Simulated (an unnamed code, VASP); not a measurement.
# Cross-check of SnTe between VASP and the unnamed code, part 2 of 2

Aim: how closely do two programs agree when they are given the same cell, functional and k mesh? The cell is taken from a series of runs on this material, whose earlier steps may have relaxed, scaled, displaced or heated it; both programs get it as it stands.

VASP 6.6.1 and the unnamed code.

So far. Step 3 (VASP: single point, PBEsol, pair 1): The run ends at a pressure of -0.32 GPa, with forces up to 0.12 eV/Å. Step 5 (unnamed code: single point, PBEsol, pair 2): The run ends at a pressure of -0.63 GPa, with forces up to 0.10 eV/Å.

### 6. VASP: single point, PBEsol, pair 2

Level of this step: PBEsol; plane waves and PAW (Sn_d, Te) (VASP).

The same cell, functional, mesh and smearing now go to VASP, with its own data sets.

Input file INCAR:

```
SYSTEM = SnTe
PREC = Accurate
ENCUT = 500
EDIFF = 1E-06
NELM = 120
ISMEAR = 1
SIGMA = 0.2
LREAL = .FALSE.
ALGO = Normal
GGA = PS
NBANDS = 49
LORBIT = 11
LWAVE = .FALSE.
LCHARG = .FALSE.
ISIF = 2
LASPH = .TRUE.
GGA_COMPAT = .FALSE.
KPAR = 2
```

Input file POSCAR:

```
SnTe
1.0
    0.0000000000      0.0000000000     -7.0833920494
    7.0833920494      0.0000000000      0.0000000000
    3.5416960247     -7.0833920494     -3.5416960247
Sn Te
4 4
Direct
    0.7675716549      0.2675716549      0.5000000000
    0.2324283451      0.7324283451      0.5000000000
    0.5175716549      0.4824283451      0.0000000000
    0.9824283451      0.0175716549      0.0000000000
    0.3750000000      0.3750000000      0.7500000000
    0.8750000000      0.8750000000      0.7500000000
    0.1567644426      0.6567644426      0.1864711148
    0.5932355574      0.0932355574      0.3135288852
```

Input file KPOINTS:

```
Automatic mesh
0
Gamma
6 6 6
0 0 0
```

The projector-augmented-wave data sets are Sn_d and Te (PBE family, release 64).

The run is started by

```console
> mpirun -np 2 vasp_std
```

Numbers of over 12 decimals in the logs are rounded to 6 here.

The program printed:

```text
[banner, memory and clock lines left out]
running    2 mpi-ranks, on    1 nodes
[...]
[... a notice as in an earlier step ...]

 LDA part: xc-table for (Slater+PW92), standard interpolation
 POSCAR, INCAR and KPOINTS ok, starting setup
[...]
entering main loop
       N       E                     dE             d eps       ncg     rms          rms(c)
DAV:   1     0.727574943037E+03    0.72757E+03   -0.34227E+04  2948   0.170E+03
DAV:   2     0.834680976565E+02   -0.64411E+03   -0.62589E+03  2988   0.439E+02
DAV:   3    -0.237690127027E+02   -0.10724E+03   -0.10171E+03  3558   0.175E+02
DAV:   4    -0.308297237835E+02   -0.70607E+01   -0.69364E+01  3358   0.444E+01
[...]
DAV:  13    -0.305961582496E+02   -0.41752E-05   -0.64459E-06  3144   0.129E-02    0.109E-02
DAV:  14    -0.305961619752E+02   -0.37256E-05   -0.61543E-06  2786   0.833E-03    0.143E-02
DAV:  15    -0.305961615269E+02    0.44826E-06   -0.13562E-06  2311   0.701E-03
   1 F= -.30596162E+02 E0= -.30599909E+02  d E =0.112427E-01
```

From OUTCAR (step 6):

```text
  Total       -1.7317235     -0.7133528     -1.7317235      0.0000000     -0.0000000      0.0000000
  in kB       -7.8066605     -3.2158154     -7.8066605      0.0000000     -0.0000000      0.0000000
  external PRESSURE =      -6.2763788 kB  Pullay stress =       0.0000000 kB

 POSITION                                       TOTAL-FORCE (eV/Angst)
 -----------------------------------------------------------------------------------
      3.66616     -3.54170     -7.20786         0.000429     -0.057756     -0.000429
      6.95893     -3.54170     -3.41723        -0.000429     -0.057756      0.000429
      3.41723      0.00000     -3.66616        -0.000429      0.057756     -0.000429
      0.12447      0.00000     -6.95893         0.000429      0.057756      0.000429
      5.31254     -5.31254     -5.31254        -0.000000      0.000000      0.000000
      8.85424     -5.31254     -8.85424         0.000000      0.000000      0.000000
      5.31254     -1.32085     -1.77085         0.000000      0.097182      0.000000
      1.77085     -2.22085     -5.31254         0.000000     -0.097182      0.000000
 -----------------------------------------------------------------------------------
    total drift:                                0.000005      0.000004     -0.000005

  FREE ENERGIE OF THE ION-ELECTRON SYSTEM (eV)
  ---------------------------------------------------
  free  energy   TOTEN  =       -30.5961615269 eV

  energy  without entropy=      -30.6074042590  energy(sigma->0) =      -30.59990910

[... 2 parts as in an earlier step ...]

[... 1 further part left out ...]
[key lines of the parts left out:]
E-fermi :   3.3551
```

The run ends at a pressure of -0.63 GPa, with forces up to 0.097 eV/Å.

### 7. Differences

What differs besides the data sets and the points named for the pairs above, as far as they apply: the data sets hold 120 valence electrons in the unnamed code (on its PAW soft_1 files) and 80 in VASP. Total energies have different zeros and are not compared.

The two programs side by side:

| quantity | unnamed code | VASP | difference |
| --- | --- | --- | --- |
| pressure (GPa) | -0.63 | -0.63 | 0.00 |

Forces (eV/Å; atoms numbered as in POSCAR):

| atom | unnamed code x, y, z | VASP x, y, z |
| --- | --- | --- |
| Sn1 | -0.006, -0.060, 0.006 | 0.000, -0.058, 0.000 |
| Sn2 | 0.006, -0.060, -0.006 | 0.000, -0.058, 0.000 |
| Sn3 | 0.006, 0.060, 0.006 | 0.000, 0.058, 0.000 |
| Sn4 | -0.006, 0.060, -0.006 | 0.000, 0.058, 0.000 |
| Te5 | 0.000, 0.000, 0.000 | 0.000, 0.000, 0.000 |
| Te6 | 0.000, 0.000, 0.000 | 0.000, 0.000, 0.000 |
| Te7 | 0.000, 0.103, 0.000 | 0.000, 0.097, 0.000 |
| Te8 | 0.000, -0.103, 0.000 | 0.000, -0.097, 0.000 |

The forces differ by 4.0 meV/Å r.m.s., which is 11.0 % of the r.m.s. force of 0.037 eV/Å (both taken over all components).

### 8. The unnamed code: single point, PBEsol, pair 3

With cell and atoms fixed, the geometry can't cause a difference; cores, projectors, grids and the points listed under the comparison can.

The cell is taken from a series of runs on this material, whose earlier steps may have relaxed, scaled, displaced or heated it; both programs get it as it stands.

Input file input.yaml:

```yaml
crystal:
  lattice:
    - [0.0, 0.0, -7.0833920494]
    - [7.0833920494, 0.0, 0.0]
    - [3.5416960247, -7.0833920494, -3.5416960247]
  atoms:
    - { symbol: Sn, position: [0.7734288732, 0.2734288732, 0.5] }
    - { symbol: Sn, position: [0.2265711268, 0.7265711268, 0.5] }
    - { symbol: Sn, position: [0.5234288732, 0.4765711268, 0.0] }
    - { symbol: Sn, position: [-0.0234288732, 0.0234288732, 0.0] }
    - { symbol: Te, position: [0.375, 0.375, 0.75] }
    - { symbol: Te, position: [0.875, 0.875, 0.75] }
    - { symbol: Te, position: [0.1673525901, 0.6673525901, 0.1652948198] }
    - { symbol: Te, position: [0.5826474099, 0.0826474099, 0.3347051802] }
kpoints:
  mp_grid: { grid: [6, 6, 6] }
hamiltonian:
  xc: pbesol
  pseudopotentials: { kind: paw, paw: { folder: soft_1 }, xc_functional: pbe }
scf:
  occupations: { method: methfessel_paxton, width: 0.2 }
output:
  forces: true
  stress: true
  eigenvalues: true
```

The run is started by

```console
> dft run input.yaml --threads 4 --pin off --max-ram 10240MiB --backend cpu --events-out ev --progress --plain --runs-dir out
```

The program printed:

```text
[...]
Crystal: 8 atoms, lattice volume = 355.405 Å³
Basis set: ecut = 420 eV, 7019 PW (Γ), exchange–correlation on 96×96×120 points (8 copies of the dense FFT grid, shifted against one another)
Bands: 72, of which v1, the nominal top of the filled ones, is band 60 counted from 1 (59 counted from 0)
Symmetry: 8 space group operations
[...]
k-points: 30 of 216 (time reversal used)
[...]
k-point 0: bands = [... 56 lower, 3.5719, 4.6242, 5.0770, 5.1618, 5.1618, 6.3902, 6.4233, 6.8069, ... 8 higher]
  k-point 1: bands = [... 56 lower, 3.7927, 4.6010, 5.0178, 5.0178, 5.0822, 6.2212, 6.2756, 6.2819, ... 8 higher]
  k-point 2: bands = [... 56 lower, 4.1483, 4.5400, 4.6809, 4.6809, 5.1099, 5.7006, 5.9485, 6.1300, ... 8 higher]
  k-point 29: bands = [... 56 lower, 3.7896, 3.8208, 4.3318, 4.4500, 6.5152, 6.7123, 6.8699, 6.9413, ... 8 higher]
[key lines of the parts left out:]
SCF converged after 11 iterations
Free energy (F): -51405.278195 eV
Fermi energy:    5.154988 eV
P = ⅓ Tr σ = -1.0798 GPa (-10.798 kbar)
```

Wall time 8.6 s (4 threads of Intel Xeon 6975P-C (Granite Rapids), shared host); peak memory 1.1 GiB.

The run ends at a pressure of -1.08 GPa, with forces up to 0.12 eV/Å.

### 9. VASP: single point, PBEsol, pair 3

The same cell, functional, mesh and smearing now go to VASP, with its own data sets.

INCAR is that of step 6.

Input file POSCAR:

```
SnTe
1.0
    0.0000000000      0.0000000000     -7.0833920494
    7.0833920494      0.0000000000      0.0000000000
    3.5416960247     -7.0833920494     -3.5416960247
Sn Te
4 4
Direct
    0.7734288732      0.2734288732      0.5000000000
    0.2265711268      0.7265711268      0.5000000000
    0.5234288732      0.4765711268      0.0000000000
    0.9765711268      0.0234288732      0.0000000000
    0.3750000000      0.3750000000      0.7500000000
    0.8750000000      0.8750000000      0.7500000000
    0.1673525901      0.6673525901      0.1652948198
    0.5826474099      0.0826474099      0.3347051802
```

KPOINTS is that of step 6.

The run is started by

```console
> mpirun -np 2 vasp_std
```

The program printed:

```text
[... set-up lines as in an earlier step ...]
 entering main loop
       N       E                     dE             d eps       ncg     rms          rms(c)
DAV:   1     0.726847546840E+03    0.72685E+03   -0.34005E+04  2948   0.171E+03
DAV:   2     0.826135422374E+02   -0.64423E+03   -0.62631E+03  2988   0.439E+02
DAV:   3    -0.234940790062E+02   -0.10611E+03   -0.10073E+03  3542   0.175E+02
DAV:   4    -0.308945813429E+02   -0.74005E+01   -0.72354E+01  3367   0.450E+01
[...]
DAV:  13    -0.306038814062E+02   -0.45689E-05   -0.10413E-05  3031   0.142E-02    0.680E-03
DAV:  14    -0.306038840507E+02   -0.26445E-05   -0.43643E-06  2686   0.685E-03    0.580E-03
DAV:  15    -0.306038843377E+02   -0.28698E-06   -0.64688E-07  2128   0.351E-03
   1 F= -.30603884E+02 E0= -.30608954E+02  d E =0.152082E-01
```

OUTCAR, selected parts (step 9):

```text
  Total       -2.9299110     -1.3140399     -2.9299110      0.0000000      0.0000000      0.0000000
  in kB      -13.2081251     -5.9237305    -13.2081251      0.0000000      0.0000000      0.0000000
  external PRESSURE =     -10.7799935 kB  Pullay stress =       0.0000000 kB

 POSITION                                       TOTAL-FORCE (eV/Angst)
 -----------------------------------------------------------------------------------
      3.70765     -3.54170     -7.24935        -0.045923     -0.084719      0.045923
      6.91744     -3.54170     -3.37574         0.045923     -0.084719     -0.045923
      3.37574      0.00000     -3.70765         0.045923      0.084719      0.045923
      0.16596      0.00000     -6.91744        -0.045923      0.084719     -0.045923
      5.31254     -5.31254     -5.31254        -0.000000      0.000000     -0.000000
      8.85424     -5.31254     -8.85424        -0.000000      0.000000     -0.000000
      5.31254     -1.17085     -1.77085        -0.000000     -0.014080     -0.000000
      1.77085     -2.37085     -5.31254        -0.000000      0.014080     -0.000000
 -----------------------------------------------------------------------------------
    total drift:                               -0.000005      0.000002      0.000005

  FREE ENERGIE OF THE ION-ELECTRON SYSTEM (eV)
  ---------------------------------------------------
  free  energy   TOTEN  =       -30.6038843377 eV

  energy  without entropy=      -30.6190925164  energy(sigma->0) =      -30.60895373

[... 2 parts as in an earlier step ...]

[... 1 further part left out ...]
[key lines of the parts left out:]
E-fermi :   3.2223
```

The run ends at a pressure of -1.08 GPa, with forces up to 0.11 eV/Å.

### 10. Comparison

What differs besides the data sets and the points named for the pairs above, as far as they apply: the data sets hold 120 valence electrons in the unnamed code (on its PAW soft_1 files) and 80 in VASP. Total energies have different zeros and are not compared.

The two programs side by side:

| quantity | unnamed code | VASP | difference |
| --- | --- | --- | --- |
| pressure (GPa) | -1.08 | -1.08 | 0.00 |

Forces (eV/Å; atoms numbered as in POSCAR):

| atom | unnamed code x, y, z | VASP x, y, z |
| --- | --- | --- |
| Sn1 | -0.053, -0.088, 0.053 | -0.046, -0.085, 0.046 |
| Sn2 | 0.053, -0.088, -0.053 | 0.046, -0.085, -0.046 |
| Sn3 | 0.053, 0.088, 0.053 | 0.046, 0.085, 0.046 |
| Sn4 | -0.053, 0.088, -0.053 | -0.046, 0.085, -0.046 |
| Te5 | 0.000, 0.000, 0.000 | 0.000, 0.000, 0.000 |
| Te6 | 0.000, 0.000, 0.000 | 0.000, 0.000, 0.000 |
| Te7 | 0.000, -0.009, 0.000 | 0.000, -0.014, 0.000 |
| Te8 | 0.000, 0.009, 0.000 | 0.000, 0.014, 0.000 |

The forces differ by 4.5 meV/Å r.m.s., which is 10.2 % of the r.m.s. force of 0.044 eV/Å (both taken over all components).

### 11. What came out

```
r.m.s. force difference (single point, PBEsol, pair 1) : 3.2 meV/Å
r.m.s. force difference (single point, PBEsol, pair 2) : 4.0 meV/Å
r.m.s. force difference (single point, PBEsol, pair 3) : 4.5 meV/Å
```

The r.m.s. force difference is 4.5 meV/Å (single point, PBEsol, pair 3), within the 12 meV/Å picked in this series as the mark of a large difference. The data sets hold unlike numbers of valence electrons (120 in the unnamed code and 80 in VASP), so part of the differences may come from the potentials. How closely two codes agree says nothing of how well the functional describes the real material.

[Lines on the potential files, build, host, timing and source positions are cut from VASP's logs without a mark.]

[Logs are printed without paths, hosts, clocks, repeated set-up lines and the standing remarks that a program may print on its own settings, such as how far it seeks lower states.]

[Hosts, paths, dates, database ids (printed as entryN), source tags and the programs' standing remarks are cut or masked in the printed files.]

[VASP runs that did not converge can be left out without a line of their own.]
